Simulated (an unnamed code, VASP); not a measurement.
## Cross-check of YVO4 between VASP and the unnamed code

One calculation is typed for both programs; each brings its own data sets. How far apart do they land? The cell is taken from a series of runs on this material, whose earlier steps may have relaxed, scaled, displaced or heated it; both programs get it as it stands.

Calculated with the unnamed code; plane waves, with VASP 6.6.1 beside it; HSE06 form with 35 % exact exchange.

### Step 1. The structure

The cell holds 48 atoms: 8 Y, 8 V and 32 O. Cell: a = 9.458 Å, b = 9.458 Å, c = 10.053 Å, α = 57.9°, β = 57.9°, γ = 64.2°. It derives from YVO4 (YVO4 (I4_1/amd)). Nearest the centre at fractional (0.500, 0.500, 0.500): Y3 at 0.00 Å, O47 at 2.31 Å, O30 at 2.31 Å, O19 at 2.31 Å, O34 at 2.31 Å, O24 at 2.42 Å, O27 at 2.42 Å, O37 at 2.42 Å.

Coordinates:

```
Y V O
1.0
     0.00000    7.10836    6.23950
     7.10836    0.00000    6.23950
     7.10836    7.10836    0.00000
Y V O
8 8 32
Cartesian
  0.0000 0.0000 0.0000
  3.5542 3.5542 3.1198
  7.1084 7.1084 6.2395
  10.6625 10.6625 9.3593
  10.6625 7.1084 4.6796
  7.1084 3.5542 7.7994
  3.5542 7.1084 4.6796
  7.1084 10.6625 7.7994
  3.5542 3.5542 0.0000
  7.1084 7.1084 3.1198
  3.5542 3.5542 6.2395
  7.1084 7.1084 9.3593
  7.1084 3.5542 4.6796
  10.6625 7.1084 7.7994
  7.1084 10.6625 4.6796
  3.5542 7.1084 7.7994
  11.9601 7.1084 6.7217
  1.2976 3.5542 3.6019
  4.8518 7.1084 6.7217
  8.4059 10.6625 9.8414
  10.6625 4.8518 5.1618
  7.1084 8.4059 2.0420
  3.5542 4.8518 5.1618
  7.1084 8.4059 8.2815
  7.1084 5.8108 2.0420
  10.6625 9.3649 5.1618
  7.1084 5.8108 8.2815
  3.5542 9.3649 5.1618
  5.8108 3.5542 3.6019
  9.3649 7.1084 6.7217
  12.9191 10.6625 9.8414
  2.2566 7.1084 6.7217
  3.5542 1.2976 2.6376
  7.1084 4.8518 5.7574
  10.6625 8.4059 8.8771
  7.1084 11.9601 5.7574
  8.4059 7.1084 4.1975
  4.8518 3.5542 7.3172
  8.4059 7.1084 10.4370
  4.8518 10.6625 7.3172
  9.3649 3.5542 7.3172
  5.8108 7.1084 4.1975
  9.3649 10.6625 7.3172
  5.8108 7.1084 10.4370
  7.1084 2.2566 5.7574
  3.5542 5.8108 2.6376
  7.1084 9.3649 5.7574
  10.6625 12.9191 8.8771
```

### Step 2. The unnamed code: single point, HSE06 form with 35 % exact exchange

The unnamed code runs on its PAW soft_1 files.

A single point takes one fixed geometry, so differences don't come from the geometry; what else differs is listed under the comparison.

Input file input.yaml:

```yaml
crystal:
  checkpoint: "../q0_ideal.hrelax.run"
  host: checkpoint
basis:
  ecutwfc: 420
  xc_grid: 2
hamiltonian:
  xc: { preset: hse06, exx: 0.35 }
  pseudopotentials: { kind: paw, paw: { folder: soft_1 } }
kpoints:
  mp_grid: { grid: [1, 1, 1] }
scf:
  occupations: { method: fixed }
  max_iter: 80
output:
  forces: true
  charged_corrections:
    epsilon: [4.01, 4.01, 4.89]
    static_epsilon: [9.78, 9.78, 15.47]
    defect_position: [0.5, 0.5, 0.5]
  eigenvalues: true
  eigenstates: { localisation: true }
  populations: true
checkpoint:
  read: "../q0_ideal.hrelax.run"
  write: "../q0_ideal.hyb.run"
  compress: false
  write_wavefunctions: true
  write_every: 100000
```

Launch:

```sh
$ dft run input.yaml --threads 8 --pin off --max-ram 17899MiB --backend cpu --events-out ev --progress --plain --runs-dir out
```

Numbers of over 12 decimals in the logs are rounded to 6 here.

What it wrote:

```text
crystal.checkpoint: the structure is that of <dir>, a `relax` run, at its step 4: its result, under {"exchange":"pbe","correlation":"pbe","exx":{"coeff":0.35,"omega":0.207870}} at a charge of 0 e; 48 atoms read, 0 with a starting moment; crystal.structure_sha256 for this input is
exact exchange: scf.exx.singularity resolves to wigner_seitz, which cuts the screened interaction at the faces of the exchange supercell's Wigner-Seitz cell, so that each pair interacts once, at the shortest of its separations (the periodic images that this leaves out come, for a point-like exchange hole, to about 0.030 eV on a filled level). The cut falls within the interaction's reach, and what an exchange supercel [...]
Engine: dft, aarch64-unknown-linux-gnu
Pseudopotentials: kind: paw
Pseudopotential: Y, paw, valence charge 11, recommended cutoff 420 eV (normal), soft_1/Y.paw
Pseudopotential: V, paw, valence charge 13, recommended cutoff 420 eV (normal), soft_1/V.paw
Pseudopotential: O, paw, valence charge 6, recommended cutoff 420 eV (normal), soft_1/O.paw
Functional definition: unnamed
  parameter a_1 = 0.35
  parameter omega_1 = 0.207870/angstrom
  exchange = pbe_x + (-a_1)*pbe_x_sr(omega_1) + a_1*exact_x_sr(omega_1)
  correlation = pbe_c
davidson cushion auto → on  (no smearing: the cushion is to keep the highest requested band from converging to the state above it; pin scf.eigensolver.cushion to override)
Crystal: 48 atoms, lattice volume = 630.549 Å³
Basis set: ecut = 420 eV, 12281 PW (Γ), exchange–correlation on 128×128×144 points (8 copies of the dense FFT grid, shifted against one another)
Bands: 240, of which v1, the nominal top of the filled ones, is band 192 counted from 1 (191 counted from 0)
Symmetry: 64 space group operations
Space group: I41/amd (ITA 141), of the structure as read, at distance tolerance 8.6e-5 Å
k-points: 1
Non-local potential: Y, projectors of the file, l = 0: 3, l = 1: 2, l = 2: 2, l = 3: 1
Non-local potential: V, projectors of the file, l = 0: 3, l = 1: 2, l = 2: 3, l = 3: 1
Non-local potential: O, projectors of the file, l = 0: 2, l = 1: 2, l = 2: 1
PAW form: soft (Blöchl's): semilocal exchange-correlation on the pseudo side does not see the compensation charge
PAW frozen core: Y, regenerated for the run's functional, and the local potential with it (the file was generated under x = pbe(κ = 0.804, μ = 0.219515), c = pbe(β = 0.066725))
PAW frozen core: V, regenerated for the run's functional, and the local potential with it (the file was generated under x = pbe(κ = 0.804, μ = 0.219515), c = pbe(β = 0.066725))
PAW frozen core: O, regenerated for the run's functional, and the local potential with it (the file was generated under x = pbe(κ = 0.804, μ = 0.219515), c = pbe(β = 0.066725))
PAW one-centre angular grid: Y, 590 points (default); XC on 64 Gauss nodes
PAW one-centre angular grid: V, 590 points (default); XC on 64 Gauss nodes
PAW one-centre angular grid: O, 110 points (default); XC on 96 Gauss nodes
Initial density: read from a saved state, or passed on in memory by an earlier SCF of this step, an earlier step, the calling program or the single point that the run made first
Stability of the state it starts from, as read at its close in the unpolarized treatment: not read, because the functional holds exact exchange (a hybrid, or Hartree-Fock), whose exchange loop this test does not read (fock_operator)
Initial wavefunctions: those read from a saved state, or passed on in memory by an earlier step or the calling program
Functional: x = pbe(κ = 0.804, μ = 0.219515) + 0.35 (exact − pbe) at short range (hse, ω = 0.207870 Å⁻¹), c = pbe(β = 0.066725)
[...]
Initial wavefunctions: those handed on with the density
Exchange kernel: α = 0.3500, screened, ω = 0.2079 Å⁻¹, Wigner–Seitz truncation, v(0) = 835.3751 eV·Å³, q-mesh 1×1×1, nearest image of the exchange supercell L = 9.46 Å, pair-density grid 54×54×54, without the augmentation charges, whose exchange is taken in its separable form (the finest that the files' search goes to), smooth part of the exchange summed in real space on grids 48×48×48 (short range) and 48×48×48 (long range)
Frozen-core exchange: fock
SCF iter   1: F=—  HF=-72319.828056 eV  |F-HF|=—  |Δ(HF+E_count)|=         —  Δρ=2.57e-6  dr2=5.44e-8  ethr=6.18e-11  ⟨swp⟩=6.0  Hψ=536  notcnv=0
SCF iter   2: F=—  HF=-72319.828056 eV  |F-HF|=—  |Δ(HF+E_count)|=   1.56e-8  Δρ=4.06e-6  dr2=1.42e-7  ethr=1.30e-11  ⟨swp⟩=4.0  Hψ=720  notcnv=0  recentre
iter 3 solved again at ethr=1.00e-12 eV; its pass at ethr=1.30e-11 eV (dr2=2.26e-10 eV) is discarded
SCF iter   3: F=—  HF=-72319.828056 eV  |F-HF|=—  |Δ(HF+E_count)|=   2.49e-8  Δρ=4.12e-7  dr2=5.79e-10  ethr=7.62e-12 (applied; sched 1.00e-12)  ⟨swp⟩=2.0  Hψ=1141  notcnv=0
SCF iter   4: F=-72319.828056 eV  HF=-72319.828056 eV  |F-HF|=1.14e-9  |Δ(HF+E_count)|=   1.05e-9  Δρ=3.59e-7  dr2=1.20e-9  ethr=4.39e-12 (applied; sched 1.00e-12)  ⟨swp⟩=8.0  Hψ=544  notcnv=0
SCF 2 converged in 4 iterations: F = -72319.828056 eV  dr2 = 1.20e-9
  Residual-converged pass: ⟨swp⟩=3.0  Hψ=510  notcnv=0  max |occ|·‖R‖ = 2.6e-7 eV (tolerance 2.7e-7 eV)  dr2=1.24e-9  dr2_onsite=1.14e-10  max |Δocc| = 0.0e0
hybrid outer 2: dexx = +1.541e-9 eV, tail = 2.62e-9 eV, Δε = 6.81e-5 eV (about 4.38e-5 eV left of the loop's levels), ΔF = 2.84e-6 eV/Å (tail 4.18e-4)
hybrid SCF converged: 2 outer / 6 inner (+0 warm-up), last move |dexx| = 1.54e-9 eV, tail = 2.62e-9 eV
Stability not checked: this state was not tested for a lower state beside it, because the functional holds exact exchange (a hybrid, or Hartree-Fock), whose exchange loop this test does not read (fock_operator; see scf.lower_state_search)
Free energy (F): -72319.828056 eV
Frozen-core exchange: fock
Harris-Foulkes:  -72319.828056 eV  (|F-HF|=1.14e-9)
Internal energy: -72319.828056 eV  (E = F + TS)
E sigma→0 (E₀):  -72319.828056 eV
Fermi energy:    4.860620 eV
--- Per-component energies (eV) ---
  E_band       = -4552.994199
  E_kinetic    = 10336.989720
  E_local      = -29700.532476  (includes V_loc(G=0)·N_el)
  E_nonlocal   = 2418.092616
  E_hartree    = 11305.336259
  E_xc         = -3363.741646
  E_vxc        = -4102.491990  (∫ρ·V_xc dr)
  E_exx        = -1696.151906  (= α·E_x^exact, valence–valence)
  E_paw        = -36321.728202  (= ΣΔE_a)
  E_vpaw       = -2723.458948  (= ΣTr[D̂ρ^β])
  E_aug_tail   = 0.035199  (compensation charges beyond the density's cutoff)
  E_ewald      = -25290.658107
  E_core_change = -7.469514  (= ΣΔE_core)
  E_smearing   = -0.000000  (= −TS)
  E_closure    = 0.000001  (closes the sum)
  Σ components = -72319.828056   (vs F -72319.828056, Δ=-1.46e-11)
--- Forces (eV/Å), atoms counted from 1 ---
  atom   1  Y     -0.00000000     0.00000000    -0.00000000
  atom   2  Y      0.00000000     0.00000000     0.00000000
  atom   3  Y     -0.00000000    -0.00000000     0.00000000
  atom   4  Y      0.00000000     0.00000000    -0.00000000
  atom   5  Y      0.00000000    -0.00000000     0.00000000
  atom   6  Y     -0.00000000     0.00000000     0.00000000
  atom   7  Y      0.00000000     0.00000000     0.00000000
  atom   8  Y      0.00000000     0.00000000     0.00000000
  atom   9  V     -0.00000000     0.00000000     0.00000000
  atom  10  V      0.00000000     0.00000000     0.00000000
  atom  11  V      0.00000000     0.00000000     0.00000000
  atom  12  V      0.00000000    -0.00000000     0.00000000
  atom  13  V      0.00000000     0.00000000     0.00000000
  atom  14  V     -0.00000000    -0.00000000     0.00000000
  atom  15  V     -0.00000000     0.00000000     0.00000000
  atom  16  V     -0.00000000     0.00000000     0.00000000
  atom  17  O      0.00440012     0.00000000     0.00178173
  atom  18  O      0.00440012     0.00000000     0.00178173
  atom  19  O      0.00440012     0.00000000     0.00178173
  atom  20  O      0.00440012     0.00000000     0.00178173
  atom  21  O      0.00000000     0.00440012     0.00178173
  atom  22  O     -0.00000000     0.00440012     0.00178173
  atom  23  O     -0.00000000     0.00440012     0.00178173
  atom  24  O      0.00000000     0.00440012     0.00178173
[...]
atom  41  O     -0.00440012    -0.00000000    -0.00178173
  atom  42  O     -0.00440012    -0.00000000    -0.00178173
  atom  43  O     -0.00440012    -0.00000000    -0.00178173
  atom  44  O     -0.00440012     0.00000000    -0.00178173
  atom  45  O     -0.00000000    -0.00440012    -0.00178173
  atom  46  O      0.00000000    -0.00440012    -0.00178173
  atom  47  O     -0.00000000    -0.00440012    -0.00178173
  atom  48  O     -0.00000000    -0.00440012    -0.00178173
  max |Σ_I F_I| component: 4.39e-25 eV/Å
--- Band table (eV) ---
  k-point 0: bands = [... 188 lower, 4.5141, 4.5141, 4.5141, 4.8606, 10.2065, 11.1199, 11.1495, 11.1495, ... 44 higher]
--- Löwdin populations: 48 sites ---
  site symbol       q [e]
     0      Y      9.6514
     1      Y      9.6514
     2      Y      9.6514
     3      Y      9.6514
     4      Y      9.6514
     5      Y      9.6514
     6      Y      9.6514
     7      Y      9.6514
     8      V     11.3353
     9      V     11.3353
    10      V     11.3353
    11      V     11.3353
    12      V     11.3353
    13      V     11.3353
    14      V     11.3353
    15      V     11.3353
    16      O      6.7025
    17      O      6.7025
    18      O      6.7025
    19      O      6.7025
    20      O      6.7025
    21      O      6.7025
    22      O      6.7025
    23      O      6.7025
[...]
40      O      6.7025
    41      O      6.7025
    42      O      6.7025
    43      O      6.7025
    44      O      6.7025
    45      O      6.7025
    46      O      6.7025
    47      O      6.7025
  spilling = 0.004236 (of n_electrons = 384.000000)
```

The job ended after 36 s (8 threads of Arm Neoverse V2, shared host; peak memory 2 GiB).

The column dr2 measures how far the density is from self-consistency, as an energy; F and HF (Harris–Foulkes) agree once it is small.

### Step 3. VASP: single point, HSE06 form with 35 % exact exchange

The same cell, functional and mesh now go to VASP, with its own data sets.

Lines of VASP's logs that name or quote its potential files are left out.

The run reads the wave functions of an earlier VASP run, which isn't shown here.

Input file INCAR:

```
SYSTEM = YVO4
PREC = Accurate
ENCUT = 520
EDIFF = 1E-06
NELM = 100
ISMEAR = 0
SIGMA = 0.01
LREAL = Auto
ALGO = Normal
LHFCALC = .TRUE.
AEXX = 0.35
GGA = PE
HFSCREEN = 0.208
LASPH = .TRUE.
NBANDS = 225
PRECFOCK = Fast
LORBIT = 11
LWAVE = .FALSE.
LCHARG = .FALSE.
ISIF = 2
```

Input file POSCAR:

```
YVO4
1.0
    0.0000000000      7.1083579301      6.2395039055
    7.1083579301      0.0000000000      6.2395039055
    7.1083579301      7.1083579301      0.0000000000
Y V O
8 8 32
Direct
    0.0000000000      0.0000000000      0.0000000000
    0.2500000000      0.2500000000      0.2500000000
    0.5000000000      0.5000000000      0.5000000000
    0.7500000000      0.7500000000      0.7500000000
    0.1250000000      0.6250000000      0.8750000000
    0.3750000000      0.8750000000      0.1250000000
    0.6250000000      0.1250000000      0.3750000000
    0.8750000000      0.3750000000      0.6250000000
    0.0000000000      0.0000000000      0.5000000000
    0.2500000000      0.2500000000      0.7500000000
    0.5000000000      0.5000000000      0.0000000000
    0.7500000000      0.7500000000      0.2500000000
    0.1250000000      0.6250000000      0.3750000000
    0.3750000000      0.8750000000      0.6250000000
    0.6250000000      0.1250000000      0.8750000000
    0.8750000000      0.3750000000      0.1250000000
    0.1973650516      0.8799089461      0.8026349484
    0.4473650516      0.1299089461      0.0526349484
    0.6973650516      0.3799089461      0.3026349484
    0.9473650516      0.6299089461      0.5526349484
    0.0049089461      0.8223650516      0.6776349484
    0.2549089461      0.0723650516      0.9276349484
    0.5049089461      0.3223650516      0.1776349484
    0.7549089461      0.5723650516      0.4276349484
    0.0723650516      0.2549089461      0.7450910539
    0.3223650516      0.5049089461      0.9950910539
    0.5723650516      0.7549089461      0.2450910539
    0.8223650516      0.0049089461      0.4950910539
    0.1299089461      0.4473650516      0.3700910539
    0.3799089461      0.6973650516      0.6200910539
    0.6299089461      0.9473650516      0.8700910539
    0.8799089461      0.1973650516      0.1200910539
    0.0526349484      0.3700910539      0.1299089461
    0.3026349484      0.6200910539      0.3799089461
    0.5526349484      0.8700910539      0.6299089461
    0.8026349484      0.1200910539      0.8799089461
    0.2450910539      0.4276349484      0.7549089461
    0.4950910539      0.6776349484      0.0049089461
    0.7450910539      0.9276349484      0.2549089461
    0.9950910539      0.1776349484      0.5049089461
    0.1776349484      0.9950910539      0.3223650516
    0.4276349484      0.2450910539      0.5723650516
    0.6776349484      0.4950910539      0.8223650516
    0.9276349484      0.7450910539      0.0723650516
    0.1200910539      0.8026349484      0.1973650516
    0.3700910539      0.0526349484      0.4473650516
    0.6200910539      0.3026349484      0.6973650516
    0.8700910539      0.5526349484      0.9473650516
```

Input file KPOINTS:

```
Automatic mesh
0
Gamma
1 1 1
0 0 0
```

The projector-augmented-wave data sets are Y_sv, V_sv and O (PBE family, release 64).

Launch:

```sh
$ export OMP_NUM_THREADS=3
$ mpirun -np 1 vasp_gam
```

What it wrote:

```text
[banner, memory and clock lines left out]
running    1 mpi-ranks, on    1 nodes
[...]
Offloading initialized ...    1 GPUs detected
[...]
LDA part: xc-table for (Slater+PW92), standard interpolation
 found WAVECAR, reading the header
 POSCAR, INCAR and KPOINTS ok, starting setup
[...]
reading WAVECAR
 the WAVECAR file was read successfully
 initial charge from wavefunction
 entering main loop
       N       E                     dE             d eps       ncg     rms          rms(c)
DAV:   1    -0.564263604585E+03   -0.56426E+03   -0.29314E+01   492   0.203E+01    0.253E+01
DAV:   2    -0.561671692387E+03    0.25919E+01   -0.10207E+01   491   0.163E+01    0.478E+00
DAV:   3    -0.562288570616E+03   -0.61688E+00   -0.93996E-01   491   0.289E+00    0.358E+00
DAV:   4    -0.562119881241E+03    0.16869E+00   -0.49970E-01   539   0.382E+00    0.364E+00
[...]
DAV:  13    -0.562122770698E+03   -0.23503E-05   -0.16915E-06   308   0.529E-03    0.263E-02
DAV:  14    -0.562122772200E+03   -0.15021E-05   -0.11500E-06   292   0.468E-03    0.160E-02
DAV:  15    -0.562122773051E+03   -0.85072E-06   -0.52138E-07   268   0.213E-03
   1 F= -.56212277E+03 E0= -.56212277E+03  d E =-.178224E-71
```

OUTCAR, selected parts (step 3):

```text
  Total       -0.9090487     -0.9090487      1.9393604      0.0000000     -0.0000000      0.0000000
  in kB       -2.3098252     -2.3098252      4.9277705      0.0000000     -0.0000000      0.0000000
  external PRESSURE =       0.1027067 kB  Pullay stress =       0.0000000 kB

 POSITION                                       TOTAL-FORCE (eV/Angst)
 -----------------------------------------------------------------------------------
      0.00000      0.00000      0.00000         0.000000      0.000000      0.000000
      3.55418      3.55418      3.11975        -0.000000      0.000000      0.000000
      7.10836      7.10836      6.23950         0.000000      0.000000      0.000000
     10.66254     10.66254      9.35926        -0.000000      0.000000      0.000000
     10.66254      7.10836      4.67963         0.000000      0.000000      0.000000
      7.10836      3.55418      7.79938        -0.000000      0.000000      0.000000
      3.55418      7.10836      4.67963         0.000000      0.000000      0.000000
      7.10836     10.66254      7.79938         0.000000      0.000000      0.000000
      3.55418      3.55418      0.00000         0.000000      0.000000      0.000000
      7.10836      7.10836      3.11975         0.000000      0.000000      0.000000
      3.55418      3.55418      6.23950         0.000000      0.000000      0.000000
      7.10836      7.10836      9.35926         0.000000      0.000000      0.000000
      7.10836      3.55418      4.67963        -0.000000      0.000000      0.000000
     10.66254      7.10836      7.79938        -0.000000      0.000000      0.000000
[...]
-----------------------------------------------------------------------------------
    total drift:                                0.000398     -0.000319     -0.000068

  FREE ENERGIE OF THE ION-ELECTRON SYSTEM (eV)
  ---------------------------------------------------
  free  energy   TOTEN  =      -562.1227730506 eV

  energy  without entropy=     -562.1227730506  energy(sigma->0) =     -562.12277305

[... 3 further parts left out ...]
[key lines of the parts left out:]
E-fermi :   0.0180
```

This run has no spin polarisation, so a moment on V, if there is one, isn't seen.

### Step 4. Differences

Known differences besides the potentials themselves: exact exchange at q = 0 is treated differently, which shows on coarse meshes; VASP keeps PBE cores, the unnamed code makes them for the functional; fixed occupations in the unnamed code, narrow Gaussian smearing in VASP; the cutoff is 420 eV in the unnamed code and 520 eV in VASP (PREC = Accurate, projectors in real space); VASP takes a coarser grid for exact exchange (PRECFOCK = Fast). Total energies have different zeros and are not compared.

The two programs side by side:

```
              quantity  unnamed  VASP  difference
gap on the k mesh (eV)   5.346  5.340      +0.005
```

Forces on 7 of the 48 atoms, those with the largest forces and the largest differences (eV/Å; atoms numbered as in POSCAR):

```
atom       unnamed x, y, z           VASP x, y, z
 O26  0.000, -0.004, 0.002  0.000, -0.170, -0.117
 O27  0.000, -0.004, 0.002  0.000, -0.170, -0.117
 O28  0.000, -0.004, 0.002  0.000, -0.170, -0.117
 O29  -0.004, 0.000, 0.002  -0.170, 0.000, -0.117
 O30  -0.004, 0.000, 0.002  -0.170, 0.000, -0.117
 O31  -0.004, 0.000, 0.002  -0.170, 0.000, -0.117
 O32  -0.004, 0.000, 0.002  -0.170, 0.000, -0.117
```

The forces differ by 96 meV/Å r.m.s., where the r.m.s. force is 0.002 eV/Å in the unnamed code and 0.097 eV/Å in VASP: the atoms lie near their places of rest in the unnamed code, so a percentage would say little (all taken over all components). A gap on the mesh is an upper bound, since the band edges may lie between its points.

### Step 5. Outcome

| Item | Value |
| --- | --- |
| r.m.s. force difference (single point, HSE06 form with 35 % exact exchange) | 96 meV/Å |

What this shows: The r.m.s. force difference is 96 meV/Å (single point, HSE06 form with 35 % exact exchange), beyond the 12 meV/Å picked in this series as the mark of a large difference. What causes the difference of the single point, HSE06 form with 35 % exact exchange pair stays open here. How closely two codes agree says nothing of how well the functional describes the real material.

[Lines on the potential files, build, host, timing and source positions are cut from VASP's logs without a mark.]

[Logs are printed without paths, hosts, clocks, repeated set-up lines and the standing remarks that a program may print on its own settings, such as how far it seeks lower states.]

[Hosts, paths, dates, database ids (printed as entryN), source tags and the programs' standing remarks are cut or masked in the printed files.]

[VASP runs that did not converge can be left out without a line of their own.]
